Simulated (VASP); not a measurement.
# CdBr2 (R-3m) in VASP: notebook

CdBr2 is run at these levels: PBEsol; tasks: single point.

All numbers are computed with VASP 6.6.1; they aren't measurements. Logs are shortened: lines on timing, memory, paths and dates and some standing lists are left out, and cuts for length are marked.

### 1 The cell of the first run

It takes space group R-3m (No. 166, trigonal). Conventional cell: a = 4.170 Å, b = 4.170 Å, c = 16.753 Å, α = 90.00°, β = 90.00°, γ = 120.00°. Within 3.7 Å of Cd (site symmetry -3m) lie 6 Br at 2.78 Å. Br (site symmetry 3m) has 3 Cd at 2.78 Å and 6 Br at 3.69 Å within 3.7 Å.

### 2 Single point, PBEsol

INCAR

```
ALGO = Normal
EDIFF = 1E-7
ENCUT = 520
GGA = PS
ISIF = 2
ISMEAR = 0
LASPH = T
LCHARG = F
LREAL = F
LWAVE = F
NBANDS = 20
NELM = 60
PREC = Accurate
SIGMA = 0.05
```

KPOINTS

```
k-points
0
Gamma
  6 6 6
```

POSCAR

```
CdBr2
1.0
    2.0849426253      1.2037421859      5.5843005100
   -2.0849426253      1.2037421859      5.5843005100
    0.0000000000     -2.4074843720      5.5843005100
Cd Br
1 2
Direct
    0.0000000000      0.0000000000      0.0000000000
    0.2500000000      0.2500000000      0.2500000000
    0.7500000000      0.7500000000      0.7500000000
```

Potentials or basis: VASP PAW PBE potentials, release 64 (Cd, Br).

Run with:

```bash
> cat potpaw_PBE.64/Cd/POTCAR potpaw_PBE.64/Br/POTCAR > POTCAR
> mpirun -np 1 vasp_std > vasp.out
```

OUTCAR:

```text
EDIFF = 1E-7
   ENCUT = 520
   GGA = PS
   ISIF = 2
   ISMEAR = 0
   LASPH = T
   LREAL = F
   NELM = 60
   PREC = Accurate

 ion  position               nearest neighbor table
   1  0.000  0.000  0.000-   3 2.78   3 2.78   2 2.78   2 2.78   3 2.78   2 2.78
   2  0.250  0.250  0.250-   1 2.78   1 2.78   1 2.78
   3  0.750  0.750  0.750-   1 2.78   1 2.78   1 2.78

  LATTYP: Found a trigonal (rhomboedric) cell.
 ALAT       =     6.0811506466
 COS(alpha) =     0.7649032162

  Lattice vectors:

 A1 = (   2.0849426253,   1.2037421859,   5.5843005100)
 A2 = (  -2.0849426253,   1.2037421859,   5.5843005100)
 A3 = (   0.0000000000,  -2.4074843720,   5.5843005100)

Analysis of symmetry for initial positions (statically):
=====================================================================
 Subroutine PRICEL returns:
 Original cell was already a primitive cell.

 Routine SETGRP: Setting up the symmetry group for a
 trigonal (rhombohedral) supercell.

 Subroutine GETGRP returns: Found 12 space group operations
 (whereof 12 operations were pure point group operations)
 out of a pool of 12 trial point group operations.

The static configuration has the point symmetry D_3d.

Analysis of symmetry for dynamics (positions and initial velocities):
=====================================================================
 Subroutine PRICEL returns:
 Original cell was already a primitive cell.

 Routine SETGRP: Setting up the symmetry group for a
 trigonal (rhombohedral) supercell.

 Subroutine GETGRP returns: Found 12 space group operations
 (whereof 12 operations were pure point group operations)
 out of a pool of 12 trial point group operations.

The dynamic configuration has the point symmetry D_3d.

 Subroutine INISYM returns: Found 12 space group operations
 (whereof 12 operations are pure point group operations),
 and found     1 'primitive' translations

----------------------------------------------------------------------------------------

                                     Primitive cell

  volume of cell :      84.0906

  direct lattice vectors                    reciprocal lattice vectors
     2.084942625  1.203742186  5.584300510     0.239814753  0.138457112  0.059691152
    -2.084942625  1.203742186  5.584300510    -0.239814753  0.138457112  0.059691152
     0.000000000 -2.407484372  5.584300510     0.000000000 -0.276914224  0.059691152

  length of vectors
     6.081150647  6.081150647  6.081150647     0.283274639  0.283274639  0.283274639

  position of ions in fractional coordinates (direct lattice)
     0.000000000  0.000000000  0.000000000
     0.250000000  0.250000000  0.250000000
     0.750000000  0.750000000  0.750000000

  ion indices of the primitive-cell ions
   primitive index   ion index
                 1           1
                 2           2
                 3           3

----------------------------------------------------------------------------------------

 KPOINTS: k-points

Automatic generation of k-mesh.
 Grid dimensions read from file:
 generate k-points for:    6    6    6

 Generating k-lattice:

  Cartesian coordinates                     Fractional coordinates (reciprocal lattice)
     0.039969125  0.023076185  0.009948525     0.166666667 -0.000000000  0.000000000
    -0.039969125  0.023076185  0.009948525    -0.000000000  0.166666667  0.000000000
     0.000000000 -0.046152371  0.009948525     0.000000000  0.000000000  0.166666667

  Length of vectors
     0.047212440  0.047212440  0.047212440

  Shift w.r.t. Gamma in fractional coordinates (k-lattice)
     0.000000000  0.000000000  0.000000000

 Subroutine IBZKPT returns following result:
 ===========================================

 Found     32 irreducible k-points:

 Following reciprocal coordinates:
            Coordinates               Weight
  0.000000  0.000000  0.000000      1.000000
  0.166667 -0.000000 -0.000000      6.000000
  0.333333 -0.000000 -0.000000      6.000000
  0.500000 -0.000000 -0.000000      3.000000
  0.166667  0.166667  0.000000      6.000000
  0.333333  0.166667 -0.000000     12.000000
[... 16 lines left out ...]
  0.500000  0.500000  0.166667      6.000000
 -0.333333  0.500000  0.166667     12.000000
 [... further k-points ...]
   k-points           NKPTS =     32   k-points in BZ     NKDIM =     32   number of bands    NBANDS=     20
   number of dos      NEDOS =    301   number of ions     NIONS =      3
   total plane-waves  NPLWV = 110592
   dimension x,y,z NGX =    48 NGY =   48 NGZ =   48
   dimension x,y,z NGXF=    96 NGYF=   96 NGZF=   96
   ions per type =               1   2
   NGX,Y,Z   is equivalent  to a cutoff of  13.12, 13.12, 13.12 a.u.
   NGXF,Y,Z  is equivalent  to a cutoff of  26.24, 26.24, 26.24 a.u.
 SYSTEM =  unknown system
   PREC   = accura    normal or accurate (medium, high low for compatibility)
   ISTART =      0    job   : 0-new  1-cont  2-samecut
   ICHARG =      2    charge: 1-file 2-atom 10-const
   ISPIN  =      1    spin polarized calculation?
   LNONCOLLINEAR =      F non collinear calculations
   LSORBIT =      F    spin-orbit coupling
   LASPH  =      T    aspherical Exc in radial PAW
   ENCUT  =  520.0 eV  38.22 Ry    6.18 a.u.  11.31 11.31 11.31*2*pi/ulx,y,z
   NELM   =     60;   NELMIN=  2; NELMDL= -5     # of ELM steps
   EDIFF  = 0.1E-06   stopping-criterion for ELM
   LREAL  =      F    real-space projection
   EDIFFG = 0.1E-05   stopping-criterion for IOM
   NSW    =      0    number of steps for IOM
   IBRION =     -1    ionic relax: 0-MD 1-quasi-New 2-CG
   NFREE  =      0    steps in history (QN), initial steepest desc. (CG)
   ISIF   =      2    stress and relaxation
   ISYM   =      2    0-nonsym 1-usesym 2-fastsym
   POTIM  = 0.5000    time-step for ionic-motion
   TEBEG  =    0.0;   TEEND  =   0.0 temperature during run
   PSTRESS=    0.0 pullay stress
   NELECT =      26.0000    total number of electrons
   NUPDOWN=      -1.0000    fix difference up-down
   EMIN   =  10.00;   EMAX   =-10.00  energy-range for DOS
   EFERMI =   0.00;   METHOD = LEGACY
   ISMEAR =     0;   SIGMA  =   0.05  broadening in eV -4-tet -1-fermi 0-gaus
   EFERMI_NEDOS =   21; number of points for ismear=-14 and -15
   IALGO  =     38    algorithm
   IMIX   =      4    mixing-type and parameters
     AMIX     =   0.40;   BMIX     =  1.00
     AMIX_MAG =   1.60;   BMIX_MAG =  1.00
  volume/ion in A,a.u.               =      28.03       189.16
  Fermi-wavevector in a.u.,A,eV,Ry     =   1.107006  2.091938 16.673434  1.225463
  Thomas-Fermi vector in A             =   2.243515
   LORBIT       =      0    0 simple, 1 ext, 2 COOP (PROOUT), +10 PAW based schemes
   GGA     = PS    functional components
   LHFCALC =     F    Hartree Fock is set to
   AEXX    =    0.0000 exact exchange contribution
   IVDW    =     0    specifies the selected vdW correction
   LEPSILON=     F    determine dielectric tensor
   LRPA    =     F    only Hartree local field effects (RPA)
 non-spin polarized calculation
 Gauss-broadening in eV      SIGMA  =   0.05
  energy-cutoff  :      520.00
  volume of cell :       84.09
 maximum number of plane-waves:      2300
 NGX is ok and might be reduce to    48
   NGX = 23   NGY = 23   NGZ = 23

 number of electron      26.0000002 magnetization

 Free energy of the ion-electron system (eV)
  ---------------------------------------------------
  ext. energy  EPLUGINS =         0.00000000
  ---------------------------------------------------
  free energy    TOTEN  =        -7.32862178 eV

  energy without entropy =       -7.32862178  energy(sigma->0) =       -7.32862178

 E-fermi :   0.4805     XC(G=0):  -9.0750

 val. band max:        0.2566978122   @ k =   0.0000   0.0000   0.0000
 cond. band min:       2.3438385680   @ k =   0.0000   0.0000   0.0000
 fundamental gap:      2.0871407557
 Fermi energy:         0.4805485520

 k-point     1 :       0.0000    0.0000    0.0000
  band No.  band energies     occupation
      1     -13.9632      2.00000
      2     -13.0588      2.00000
      3      -7.0715      2.00000
      4      -7.0715      2.00000
      5      -6.8991      2.00000
      6      -6.7242      2.00000
[... 12 lines left out ...]
     19       9.9015      0.00000
     20       9.9015      0.00000

 k-point     2 :       0.1667   -0.0000   -0.0000
  band No.  band energies     occupation
      1     -13.8537      2.00000
      2     -13.0960      2.00000
      3      -7.0384      2.00000
      4      -6.9756      2.00000
      5      -6.8510      2.00000
      6      -6.7397      2.00000
[... 12 lines left out ...]
     19      10.2494      0.00000
     20      10.9187      0.00000

 k-point     3 :       0.3333   -0.0000   -0.0000
  band No.  band energies     occupation
      1     -13.5976      2.00000
      2     -13.1917      2.00000
      3      -6.9954      2.00000
      4      -6.8709      2.00000
      5      -6.7475      2.00000
      6      -6.7017      2.00000
[... 12 lines left out ...]
     19       9.6690      0.00000
     20      11.0350      0.00000

 k-point     4 :       0.5000   -0.0000   -0.0000
  band No.  band energies     occupation
      1     -13.3825      2.00000
      2     -13.3177      2.00000
      3      -6.9875      2.00000
      4      -6.8782      2.00000
      5      -6.7276      2.00000
      6      -6.6500      2.00000
[... 12 lines left out ...]
     19       9.6153      0.00000
     20      10.8101      0.00000

 k-point     5 :       0.1667    0.1667    0.0000
  band No.  band energies     occupation
      1     -13.8396      2.00000
      2     -13.1136      2.00000
      3      -7.0372      2.00000
      4      -6.9704      2.00000
      5      -6.8497      2.00000
      6      -6.7401      2.00000
[... 12 lines left out ...]
     19      10.0967      0.00000
     20      11.0048      0.00000
[... 353 lines left out ...]
      6      -6.6908      2.00000
[... 12 lines left out ...]
     19       9.6866      0.00000
     20      10.9717      0.00000

 k-point    22 :      -0.1667    0.3333    0.1667
  band No.  band energies     occupation
      1     -13.4519      2.00000
      2     -13.2432      2.00000
      3      -6.9410      2.00000
      4      -6.8293      2.00000
      5      -6.7257      2.00000
      6      -6.6708      2.00000
[... 12 lines left out ...]
     19      10.1122      0.00000
     20      10.4385      0.00000

 k-point    23 :       0.5000    0.5000    0.1667
  band No.  band energies     occupation
      1     -13.4862      2.00000
      2     -13.3054      2.00000
      3      -6.9843      2.00000
      4      -6.8627      2.00000
      5      -6.7367      2.00000
      6      -6.7134      2.00000
[... 12 lines left out ...]
     19       9.1846      0.00000
     20      11.1585      0.00000

 k-point    24 :      -0.3333    0.5000    0.1667
  band No.  band energies     occupation
      1     -13.3811      2.00000
      2     -13.3112      2.00000
      3      -6.9282      2.00000
      4      -6.8348      2.00000
      5      -6.7101      2.00000
      6      -6.6871      2.00000
[... 12 lines left out ...]
     19       9.6777      0.00000
     20      11.6732      0.00000

 [... further k-points ...]

------------------------ aborting loop because EDIFF is reached ----------------------------------------

  FORCE on cell =-STRESS in cart. coord.  units (eV):
  Direction    XX          YY          ZZ          XY          YZ          ZX
  --------------------------------------------------------------------------------------
  -------------------------------------------------------------------------------------
  Total       -0.4750558     -0.4750558      1.4329831     -0.0000000     -0.0000000      0.0000000
  in kB       -9.0512302     -9.0512302     27.3026017     -0.0000000     -0.0000000      0.0000000
  external PRESSURE =       3.0667137 kB  Pullay stress =       0.0000000 kB

 VOLUME and BASIS-vectors are now :
 -----------------------------------------------------------------------------
  energy-cutoff  :      520.00
  volume of cell :       84.09
      direct lattice vectors                 reciprocal lattice vectors
     2.084942625  1.203742186  5.584300510     0.239814753  0.138457112  0.059691152
    -2.084942625  1.203742186  5.584300510    -0.239814753  0.138457112  0.059691152
     0.000000000 -2.407484372  5.584300510     0.000000000 -0.276914224  0.059691152

 POSITION                                       TOTAL-FORCE (eV/Angst)
 -----------------------------------------------------------------------------------
      0.00000      0.00000      0.00000         0.000000      0.000000     -0.000000
      0.00000     -0.00000      4.18823         0.000000      0.000000     -0.158972
      0.00000     -0.00000     12.56468         0.000000     -0.000000      0.158972
 -----------------------------------------------------------------------------------
    total drift:                               -0.000000      0.000000      0.000000

  FREE ENERGIE OF THE ION-ELECTRON SYSTEM (eV)
  ---------------------------------------------------
  free  energy   TOTEN  =        -7.3286217764 eV

  energy  without entropy=       -7.3286217764  energy(sigma->0) =       -7.32862178
```

Run time: 2.8 min. Hardware: 1 thread of Intel Xeon 8259CL, shared host; peak memory 0.33 GiB.

Results:

```
Free energy            : -7.3286 eV
Pressure               : 0.3 GPa
Largest force          : 0.159 eV/Å
Band gap on the k mesh : 2.09 eV
```

Forces in eV/Å, atoms in the order of the input:
```
Cd   0.000  0.000  0.000
Br   0.000  0.000 -0.159
Br   0.000  0.000  0.159
```

Caveat: the PAW data sets were made with another functional, which shifts forces and pressure a little. A k mesh can miss the band edges.

### 3 Single point, PBEsol

INCAR

```
SYSTEM = CdBr2
ALGO     = Normal         ! electronic algorithm
EDIFF    = 1E-6           ! SCF threshold, eV
ENCUT    = 520            ! plane-wave cutoff, eV
GGA      = PS             ! functional
ISIF     = 2              ! what is computed and relaxed
ISMEAR   = 0              ! smearing method
LASPH    = .True.         ! aspherical terms in the spheres
LCHARG   = .False.        ! write CHGCAR
LREAL    = .False.        ! projectors in reciprocal space
LWAVE    = .False.        ! write WAVECAR
NBANDS   = 20             ! bands
NELM     = 100            ! most SCF steps
PREC     = Accurate       ! precision mode
SIGMA    = 0.05           ! smearing width, eV
```

KPOINTS

```
k-points
0
Gamma
  6 6 6
  0 0 0
```

POSCAR

```
CdBr2
1.0
    1.8585460868      1.0730320835      7.0276532995
   -1.8585460868      1.0730320835      7.0276532995
    0.0000000000     -2.1460641670      7.0276532995
Cd Br
1 2
Direct
    0.0000000000      0.0000000000      0.0000000000
    0.2500000000      0.2500000000      0.2500000000
    0.7500000000      0.7500000000      0.7500000000
```

Potentials or basis: VASP PAW PBE potentials, release 64 (Cd, Br).

Run with:

```bash
> cat potpaw_PBE.64/Cd/POTCAR potpaw_PBE.64/Br/POTCAR > POTCAR
> mpirun -np 1 vasp_std > vasp.out
```

It took 4.1 min on 1 thread of Intel Xeon 8259CL, shared host; peak memory 0.42 GiB.

The run converged. Its results:

```
Free energy            : -7.2651 eV
Pressure               : 1.2 GPa
Largest force          : 0.412 eV/Å
Band gap on the k mesh : 2.44 eV (least direct gap 2.50 eV)
```

Forces in eV/Å, atoms in the order of the input:
```
Cd   0.000  0.000  0.000
Br   0.000  0.000  0.412
Br   0.000  0.000 -0.412
```

Stress tensor (GPa, compression positive):
```
 3.14  0.00  0.00
 0.00  3.14  0.00
 0.00  0.00 -2.75
```

Levels at points of the mesh, in eV from the valence-band top:
| k point | band 11 | band 12 | band 13 | band 14 | band 15 | band 16 |
| --- | --- | --- | --- | --- | --- | --- |
| (0.00, 0.00, 0.00) | -0.37 | -0.06 | -0.06 | 2.44 | 5.52 | 8.66 |
| (0.50, 0.00, 0.00) | -1.32 | -1.20 | -0.51 | 3.44 | 5.65 | 6.72 |
| (0.50, 0.50, 0.00) | -1.42 | -0.65 | -0.37 | 2.85 | 4.76 | 7.23 |
| (0.50, 0.50, 0.50) | -0.43 | 0.00 | 0.00 | 3.67 | 5.30 | 8.76 |

Caveat: the stress differs along the axes, from -3 to 3 GPa; the PAW data sets were made with another functional, which shifts forces and pressure a little. A k mesh can miss the band edges.

### 4 Single point, PBEsol

INCAR

```
PREC = Accurate
ENCUT = 520
EDIFF = 1E-6
ISMEAR = 0
SIGMA = 0.05
LREAL = False
LASPH = True
NELM = 60
ALGO = Normal
ISIF = 2
LWAVE = False
LCHARG = True
GGA = PS
LELF = True
LVHAR = True
NBANDS = 20
```

KPOINTS

```
Automatic mesh
0
Gamma
  6 6 6
```

POSCAR

```
CdBr2
1.0
    2.0306627755      1.1724037001      5.8868284784
   -2.0306627755      1.1724037001      5.8868284784
    0.0000000000     -2.3448074002      5.8868284784
Cd Br
1 2
Direct
    0.0000000000      0.0000000000      0.0000000000
    0.2500000000      0.2500000000      0.2500000000
    0.7500000000      0.7500000000      0.7500000000
```

Run with:

```bash
> cat potpaw_PBE.64/Cd/POTCAR potpaw_PBE.64/Br/POTCAR > POTCAR
> mpirun -np 1 vasp_std > vasp.out
```

Wall time 2.4 min (1 thread of Intel Xeon 8259CL, shared host); peak memory 0.33 GiB.

It converged, with:

```yaml
Free_energy: -7.4078 eV
Pressure: 0.6 GPa
Largest_force: 0.127 eV/Å
Band_gap_on_the_k_mesh: 2.46 eV (least direct gap 2.50 eV)
```

Forces in eV/Å, atoms in the order of the input:
```
Cd   0.000  0.000  0.000
Br   0.000  0.000 -0.127
Br   0.000  0.000  0.127
```

Stress tensor (GPa, compression positive):
```
-0.04  0.00  0.00
 0.00 -0.04  0.00
 0.00  0.00  1.99
```

Levels at points of the mesh, in eV from the valence-band top:
```
           k point  band 9  band 10  band 11  band 12  band 13  band 14  band 15  band 16  band 17  band 18
(0.00, 0.00, 0.00)   -0.71    -0.71    -0.47    -0.47    -0.05     2.46     4.81     7.35     7.35     9.92
(0.50, 0.00, 0.00)   -2.89    -1.82    -1.68    -0.99    -0.61     3.97     6.21     8.46     8.88     8.95
(0.50, 0.50, 0.00)   -3.32    -1.97    -1.19    -0.19    -0.02     3.21     5.46     7.49     8.06     9.01
(0.50, 0.50, 0.50)   -1.57    -0.93    -0.93    -0.28    -0.28     3.91     5.03     7.72     7.72     9.84
```

Caveat: the PAW data sets were made with another functional, which shifts forces and pressure a little.

### 5 Summary

| cell | gap on the mesh (eV) | pressure (GPa) | largest force (eV/Å) |
| --- | --- | --- | --- |
| a = 6.081 Å, angles 40.1°, 3 atoms | 2.09 | 0.3 | 0.16 |
| a = 7.348 Å, angles 29.3°, 3 atoms | 2.44 | 1.2 | 0.41 |
| a = 6.337 Å, angles 37.4°, 3 atoms | 2.46 | 0.6 | 0.13 |

Alike in all rows: task single point; level PBEsol; potentials or basis VASP PAW PBE potentials, release 64 (Cd, Br); no spin polarisation; k mesh 6 × 6 × 6; cutoff (eV) 520; smearing gaussian 0.05 eV.

Caveats: the PAW data sets were made with another functional, which shifts forces and pressure a little; the stress differs along the axes, from -3 to 3 GPa (at least some runs).

Total energies depend on the potentials used, so only differences within one code and one set of settings carry meaning.
